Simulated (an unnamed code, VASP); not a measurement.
# CoTe in two plane-wave programs

Wanted: the spread between two codes on one cell, functional and k mesh. The cell is taken from a series of VASP runs on this material, whose earlier steps may have relaxed, scaled or displaced it; both programs get it as it stands.

Program: the unnamed code. Level of theory: plane waves, with VASP 6.6.1 beside it; relaxation of cell and atoms at LDA. Results are calculated unless marked as measured.

## Step 1: The starting structure

It takes space group P6_3/mmc (No. 194, hexagonal). The conventional cell has a = 3.807 Å, b = 3.807 Å, c = 5.184 Å, α = 90.00°, β = 90.00°, γ = 120.00°. Nearest to Te lie 6 Co at 2.55 Å. Nearest to Co lie 6 Te at 2.55 Å and 2 Co at 2.59 Å. Farther neighbours and most contacts between anions are not listed.

As a file:

```cif
data_structure
_symmetry_space_group_name_H-M 'P6_3/mmc'
_symmetry_Int_Tables_number 194
_cell_length_a 3.8073
_cell_length_b 3.8073
_cell_length_c 5.1837
_cell_angle_alpha 90.000
_cell_angle_beta 90.000
_cell_angle_gamma 120.000
_cell_volume 65.08
loop_
_atom_site_label
_atom_site_type_symbol
_atom_site_symmetry_multiplicity
_atom_site_Wyckoff_symbol
_atom_site_fract_x
_atom_site_fract_y
_atom_site_fract_z
_atom_site_occupancy
Te1 Te 2 c 0.66667 0.33333 0.75000 1
Co1 Co 2 a 0.00000 0.00000 0.50000 1
```

## Step 2: unnamed code: relaxation of cell and atoms, LDA

The unnamed code runs on its default PAW (the set named soft_2) files.

The relaxed volume is the usual yardstick between codes: its relative difference is about their pressure difference at one cell divided by the bulk modulus.

The input, input.yaml:

```yaml
crystal:
  lattice:
    - [3.8073442873, 0.0, 0.0]
    - [-1.9036721436, 3.2972568737, 0.0]
    - [0.0, 0.0, 5.1837461044]
  atoms:
    - { symbol: Te, position: [0.6666666667, 0.3333333333, 0.75] }
    - { symbol: Te, position: [0.3333333333, 0.6666666667, 0.25] }
    - { symbol: Co, position: [0.0, 0.0, 0.5], spin: 2.0 }
    - { symbol: Co, position: [0.0, 0.0, 0.0], spin: -2.0 }
hamiltonian:
  xc: lda
  pseudopotentials: { kind: paw }
magnetization:
  spin_polarized: true
kpoints:
  mp_grid: { grid: [6, 6, 4] }
scf:
  occupations: { method: gaussian, width: 0.03 }
relax:
  f_tol: 0.01
  max_steps: 60
  cell: { stress_tol: 0.05 }
output:
  forces: true
  stress: true
  write_density: true
  write_potential: true
  elf: true
  volumetric_format: npy
```

Command:

```console
$ dft run input.yaml --threads 4 --pin off --max-ram 9216MiB --backend cpu --events-out ev --progress --plain --runs-dir out
```

Numbers of over 12 decimals in the logs are rounded to 6 here.

Log:

```text
Engine: dft, aarch64-unknown-linux-gnu
Pseudopotentials: kind: paw
Pseudopotential: Te, paw, valence charge 16, recommended cutoff 420 eV (normal), Te.paw
Pseudopotential: Co, paw, valence charge 17, recommended cutoff 420 eV (normal), Co.paw
Functional definition: SPW92
  exchange = slater_x
  correlation = pw_c
Crystal: 4 atoms, lattice volume = 65.076 Å³
Basis set: ecut = 420 eV, 1265 PW (Γ)
Bands: 42, of which v1, the nominal top of the filled ones, is band 33 counted from 1 (32 counted from 0)
Symmetry: 12 space group operations
Space group: P-3m1 (ITA 164), of the structure as read, at distance tolerance 4.0e-5 Å
Magnetic group: BNS 194.269 (UNI 1499), of the structure as read, at distance tolerance 4.0e-5 Å
k-points: 24 of 144
Non-local potential: Te, projectors of the file, l = 0: 2, l = 1: 2, l = 2: 2, l = 3: 2
Non-local potential: Co, projectors of the file, l = 0: 3, l = 1: 2, l = 2: 3, l = 3: 1
PAW form: soft (Blöchl's): semilocal exchange-correlation on the pseudo side does not see the compensation charge
PAW frozen core: Te, regenerated for the run's functional, and the local potential with it (the file was generated under x = pbe(κ = 0.804, μ = 0.219515), c = pbe(β = 0.066725))
PAW frozen core: Co, regenerated for the run's functional, and the local potential with it (the file was generated under x = pbe(κ = 0.804, μ = 0.219515), c = pbe(β = 0.066725))
PAW one-centre angular grid: Te, 590 points (default); XC on 64 Gauss nodes
PAW one-centre angular grid: Co, 590 points (default); XC on 64 Gauss nodes
Initial density: superposition of atomic densities (chi_scale 0.1, normalization cell)
Starting moments: Σ|m| = 4 μB on 2 of 4 sites
Starting magnetic order: altermagnet, g-wave, bulk spin-momentum locking; spin-degenerate planes through Γ normal to [0 0 1], [1 -1 0], [1 2 0], [2 1 0] of the run's lattice
Initial wavefunctions: pseudopotential atomic-orbital guess
Functional: x = slater, c = lda
iter 1 solved again at ethr=1.78e-3 eV; its pass at ethr=3.10e-3 eV (dr2=1.18e0 eV) is discarded
SCF iter   1: F=—  HF=-23775.274996 eV  |F-HF|=—  |Δ(HF+E_count)|=         —  Δρ=3.45e-2 (↑3.45e-2 ↓3.45e-2)  dr2=1.18e0  dr2_m=4.88e-1  M=0.001 μB ∫|m|=3.137 μB  β_m=0.30  ethr=1.78e-3  ⟨swp⟩=1.1  Hψ=10198  notcnv=0
Mixer restart at iter 1: flushing history
preconditioner: auto → Resta (q_TF=auto, 2.735 Å⁻¹)  ε∞=8.9  [insulator: Δε(μ)=0.046 eV  Ē_g=8.966 eV  σ=0.030 eV  W_gap=0.60  n_scr=22 (ndim 8)  ℏωp=25.2 eV  f_vac=0.000  D(μ)=6.53/eV (n_scr^D=96)  ε∞_Penn≈8.9]
spin=Collinear: Resta preconditioning applied to the charge; magnetization (m = ρ↑ − ρ↓) channel mixes plain (no charge-response kernel on spin).
SCF iter   2: F=—  HF=-23776.839924 eV  |F-HF|=—  |Δ(HF+E_count)|=    1.56e0  Δρ=3.57e-2 (↑3.57e-2 ↓3.57e-2)  dr2=1.36e0  dr2_m=5.67e-1  M=-0.000 μB ∫|m|=2.877 μB  β_m=0.65  ethr=1.78e-3  ⟨swp⟩=2.0  Hψ=2442  notcnv=0  defer=2
preconditioner: auto → Kerker (q_TF=auto, 2.735 Å⁻¹)  [metal: Δε(μ)=0.011 eV  Ē_g=8.995 eV  σ=0.030 eV  W_gap=0.21  n_scr=22 (ndim 8)  ℏωp=25.2 eV  f_vac=0.000  D(μ)=7.10/eV (n_scr^D=96)]
spin=Collinear: Kerker preconditioning applied to the charge; magnetization (m = ρ↑ − ρ↓) channel mixes plain (no charge-response kernel on spin).
SCF iter   3: F=—  HF=-23779.205413 eV  |F-HF|=—  |Δ(HF+E_count)|=    2.37e0  Δρ=3.91e-2 (↑3.91e-2 ↓3.91e-2)  dr2=1.53e0  dr2_m=7.22e-1  M=-0.000 μB ∫|m|=2.390 μB  β_m=0.37  ethr=1.78e-3  ⟨swp⟩=2.1  Hψ=2931  notcnv=0  defer=116
SCF iter   4: F=—  HF=-23779.611272 eV  |F-HF|=—  |Δ(HF+E_count)|=   4.06e-1  Δρ=2.97e-2 (↑2.95e-2 ↓2.97e-2)  dr2=9.14e-1  dr2_m=4.16e-1  M=-0.000 μB ∫|m|=2.086 μB  β_m=0.31  ethr=1.78e-3  ⟨swp⟩=2.0  Hψ=2396  notcnv=0  defer=146
SCF iter   5: F=—  HF=-23780.337288 eV  |F-HF|=—  |Δ(HF+E_count)|=   7.26e-1  Δρ=2.54e-2 (↑2.54e-2 ↓2.52e-2)  dr2=6.32e-1  dr2_m=9.55e-2  M=0.001 μB ∫|m|=1.463 μB  β_m=0.95  ethr=1.39e-3  ⟨swp⟩=2.9  Hψ=3147  notcnv=0  defer=146
SCF iter   6: F=—  HF=-23780.929915 eV  |F-HF|=—  |Δ(HF+E_count)|=   5.93e-1  Δρ=3.97e-2 (↑3.97e-2 ↓3.97e-2)  dr2=3.11e0  dr2_m=2.32e-3  M=-0.003 μB ∫|m|=0.295 μB  β_m=0.98  ethr=9.57e-4  ⟨swp⟩=3.0  Hψ=3573  notcnv=0  defer=134  recentre
SCF iter   7: F=—  HF=-23780.562014 eV  |F-HF|=—  |Δ(HF+E_count)|=         —  Δρ=2.18e-2 (↑2.18e-2 ↓1.73e-2)  dr2=2.51e-1  dr2_m=1.48e-1  M=0.007 μB ∫|m|=0.157 μB  β_m=0.98  ethr=9.57e-4  ⟨swp⟩=2.8  Hψ=3157  notcnv=0  defer=140
Mixer restart at iter 7: flushing history
SCF iter   8: F=—  HF=-23780.654408 eV  |F-HF|=—  |Δ(HF+E_count)|=   9.24e-2  Δρ=2.84e-2 (↑2.59e-2 ↓2.84e-2)  dr2=1.03e0  dr2_m=6.85e-3  M=-0.002 μB ∫|m|=0.092 μB  β_m=0.56  ethr=3.81e-4  ⟨swp⟩=3.0  Hψ=4196  notcnv=0  defer=140  recentre
SCF iter   9: F=—  HF=-23780.534553 eV  |F-HF|=—  |Δ(HF+E_count)|=   1.20e-1  Δρ=1.39e-2 (↑1.39e-2 ↓9.49e-3)  dr2=1.20e-1  dr2_m=3.86e-2  M=0.004 μB ∫|m|=0.099 μB  β_m=0.68  ethr=3.81e-4  ⟨swp⟩=3.0  Hψ=4525  notcnv=0  defer=146
SCF iter  10: F=—  HF=-23780.504869 eV  |F-HF|=—  |Δ(HF+E_count)|=   2.97e-2  Δρ=3.30e-3 (↑1.48e-3 ↓3.30e-3)  dr2=1.03e-2  dr2_m=6.30e-4  M=-0.000 μB ∫|m|=0.042 μB  β_m=0.66  ethr=1.81e-4  ⟨swp⟩=2.2  Hψ=3542  notcnv=0  defer=146
[...]
SCF iter  22: F=—  HF=-23780.503785 eV  |F-HF|=—  |Δ(HF+E_count)|=   1.54e-7  Δρ=9.39e-5 (↑9.39e-5 ↓6.83e-5)  dr2=1.21e-6  dr2_m=3.48e-6  M=0.119 μB ∫|m|=0.122 μB  β_m=0.67  ethr=9.42e-10  ⟨swp⟩=2.2  Hψ=3615  notcnv=0  defer=146
SCF iter  23: F=—  HF=-23780.503785 eV  |F-HF|=—  |Δ(HF+E_count)|=   3.89e-7  Δρ=1.35e-5 (↑1.35e-5 ↓1.12e-5)  dr2=2.14e-7  dr2_m=9.56e-9  M=0.120 μB ∫|m|=0.123 μB  β_m=0.84  ethr=9.42e-10  ⟨swp⟩=2.0  Hψ=3043  notcnv=0  defer=146
SCF iter  24: F=—  HF=-23780.503785 eV  |F-HF|=—  |Δ(HF+E_count)|=   5.39e-8  Δρ=1.22e-5 (↑1.05e-5 ↓1.22e-5)  dr2=2.24e-7  dr2_m=8.90e-9  M=0.120 μB ∫|m|=0.123 μB  β_m=0.87  ethr=3.24e-10  ⟨swp⟩=1.1  Hψ=2025  notcnv=0  defer=146
SCF iter  25: F=—  HF=-23780.503785 eV  |F-HF|=—  |Δ(HF+E_count)|=   7.29e-9  Δρ=2.11e-6 (↑1.54e-6 ↓2.11e-6)  dr2=2.13e-9  dr2_m=1.72e-9  M=0.120 μB ∫|m|=0.123 μB  β_m=0.93  ethr=3.24e-10  ⟨swp⟩=2.0  Hψ=2346  notcnv=0  defer=146
SCF iter  26: F=—  HF=-23780.503785 eV  |F-HF|=—  |Δ(HF+E_count)|=  1.02e-10  Δρ=5.27e-7 (↑5.27e-7 ↓4.42e-7)  dr2=1.98e-10  dr2_m=7.95e-11  M=0.120 μB ∫|m|=0.123 μB  β_m=0.96  ethr=3.23e-12  ⟨swp⟩=2.0  Hψ=2944  notcnv=0  defer=146
SCF iter  27: F=-23780.503785 eV  HF=-23780.503785 eV  |F-HF|=1.38e-10  |Δ(HF+E_count)|=  2.18e-11  Δρ=2.61e-7 (↑2.28e-7 ↓2.61e-7)  dr2=1.41e-10  dr2_m=1.80e-12  M=0.120 μB ∫|m|=0.123 μB  ethr=1.00e-12  ⟨swp⟩=4.7  Hψ=8825  notcnv=0
at 2 of the mixer's solves, the last at iteration 16, it left a direction of its history that read negative out of its fit and stepped the other way along it
SCF 1 converged in 27 iterations: F = -23780.503785 eV  dr2 = 1.41e-10
  greatest PAW one-centre occupation: 1.002 electrons in one spin orbital (limit 2), on the Co atom at site 3 (counted from 0), in its partial waves of l = 1
relax step   1: F+E_penalty+E_count = -23780.50378511 eV  Δ(F+E_penalty+E_count) = +0.000e0 eV  max|allowed force component| = 7.971e-7 eV/Å  Δτ_max = 0.0000 Å  P = -0.045 GPa  Ω = 65.076 Å³  (27 SCF iters, dr2 threshold 1.00e-7 eV, accepted)
[...]
relax step   2: F+E_penalty+E_count = -23780.50382585 eV  Δ(F+E_penalty+E_count) = -4.074e-5 eV  max|allowed force component| = 1.903e-6 eV/Å  Δτ_max = 0.0000 Å  P = -0.003 GPa  Ω = 65.055 Å³  energy of the carried Pulay correction = +1.443e-5 eV  (8 SCF iters, dr2 threshold 5.32e-8 eV, accepted)
[...]
relax step   3: F+E_penalty+E_count = -23780.50380050 eV  Δ(F+E_penalty+E_count) = +2.534e-5 eV  max|allowed force component| = 1.068e-6 eV/Å  Δτ_max = 0.0000 Å  P = -0.003 GPa  Ω = 65.055 Å³  stress off target by 2.32e-2 GPa  SCF on the basis re-selected at this cell (its energy is not comparable with the rows above)  (10 SCF iters)
basis re-selected at this cell: Δ(F+E_penalty+E_count) = +2.534e-5 eV, ΔP = -0.000 GPa vs the last step (what re-selecting the basis moved, of the pressure what is left beyond the Pulay correction that the steps carried, after the strain that the cell walked since its last selection, with what the two solves' SCF thresholds leave and, on support functions, any second-order correction that the steps lacked; it is no m [...]
SCF converged after 10 iterations
Magnetization: 0.1252 μB (33.0626 up, 32.9374 down)
Absolute magnetization: 0.1283 μB (∫|ρ↑−ρ↓|, with the PAW one-centre terms)
Spin contamination: 0.0006 ħ² per cell (⟨S²⟩ above its minimum at these occupations)
Per-site moments (μB) at R_I (Å): [(0.00155743, 1.052561), (0.00155743, 1.052561), (0.059795, 1.052561), (0.059796, 1.052561)]
Free energy (F): -23780.503801 eV
Harris-Foulkes:  -23780.503801 eV  (|F-HF|=0.00e0)
Internal energy: -23780.501878 eV  (E = F + TS)
E sigma→0 (E₀):  -23780.502839 eV
Entropy (-TS):   -0.001923 eV (-0.481 meV/atom)
Fermi energy:    17.064493 eV
--- Per-component energies (eV) ---
  E_band       = -827.754994
  E_kinetic    = 1286.085500
  E_local      = -8357.832806  (includes V_loc(G=0)·N_el)
  E_nonlocal   = 325.409939
  E_hartree    = 4154.611293
  E_xc         = -566.988488
  E_vxc        = -624.478332  (∫ρ·V_xc dr)
  E_paw        = -11938.168011  (= ΣΔE_a)
  E_vpaw       = -1766.161529  (= ΣTr[D̂ρ^β])
  E_aug_tail   = -0.000369  (compensation charges beyond the density's cutoff)
  E_ewald      = -8685.812760
  E_core_change = 2.193824  (= ΣΔE_core)
  E_smearing   = -0.001923  (= −TS)
  E_closure    = -0.000000  (closes the sum)
  Σ components = -23780.503801   (vs F -23780.503801, Δ=0.00e0)
--- Forces (eV/Å), atoms counted from 1 ---
  atom   1  Te    -0.00000000    -0.00000000    -0.00000107
  atom   2  Te     0.00000000     0.00000000     0.00000107
  atom   3  Co    -0.00000000     0.00000000     0.00000000
  atom   4  Co     0.00000000     0.00000000     0.00000000
  max |Σ_I F_I| component: 2.31e-18 eV/Å
--- Stress (GPa, compression-positive) ---
        0.007130      -0.000000      -0.000000
       -0.000000       0.007130       0.000000
       -0.000000       0.000000      -0.023175
  P = ⅓ Tr σ = -0.0030 GPa (-0.030 kbar)
--- Band table (eV; the first three rows and the last of 48) ---
  k-point 0 ↑: bands = [... 29 lower, 16.1289, 16.2017, 16.2017, 17.5614, 18.5602, 19.3224, 19.3224, 19.3294, ... 5 higher]
  k-point 1 ↑: bands = [... 29 lower, 15.7443, 16.9303, 17.1881, 17.3191, 17.3191, 19.1514, 19.1514, 20.1045, ... 5 higher]
  k-point 2 ↑: bands = [... 29 lower, 15.2614, 16.1489, 16.1489, 18.4964, 18.4964, 18.4964, 18.4964, 21.7492, ... 5 higher]
  k-point 23 ↓: bands = [... 29 lower, 15.4568, 16.0439, 16.0439, 16.2261, 16.2261, 19.9076, 19.9076, 23.0373, ... 5 higher]
--- Relaxed structure (2 steps of the walk, 2 accepted, 1 SCFs on fresh bases) ---
  F+E_penalty+E_count = -23780.50380050 eV   max|allowed force component| = 1.068e-6 eV/Å   (the final SCF, on the basis selected at the relaxed cell)
  cell:  # Å, volume = 65.0553 Å³
    - [3.808153, -2.8873584802053926e-11, -1.2824767378991139e-19]
    - [-1.904076, 3.297957, 0]
    - [-1.746107862191378e-19, 0, 5.179921]
  atoms:
    - { symbol: Te, position: [0.666667, 0.333333, 0.750000] }
    - { symbol: Te, position: [0.333333, 0.666667, 0.250000] }
    - { symbol: Co, position: [0, 0, 0.500000] }
    - { symbol: Co, position: [0, 0, 0] }
```

It took 9 s on 4 threads of Arm Neoverse V2, shared host; peak memory 0.47 GiB.

(Part 1 of 2 ends here.)

[Lines on the potential files, build, host, timing and source positions are cut from VASP's logs without a mark.]

[Logs are printed without paths, hosts, clocks, repeated set-up lines and the standing remarks that a program may print on its own settings, such as how far it seeks lower states.]

[Hosts, paths, dates, database ids (printed as entryN), source tags and the programs' standing remarks are cut or masked in the printed files.]
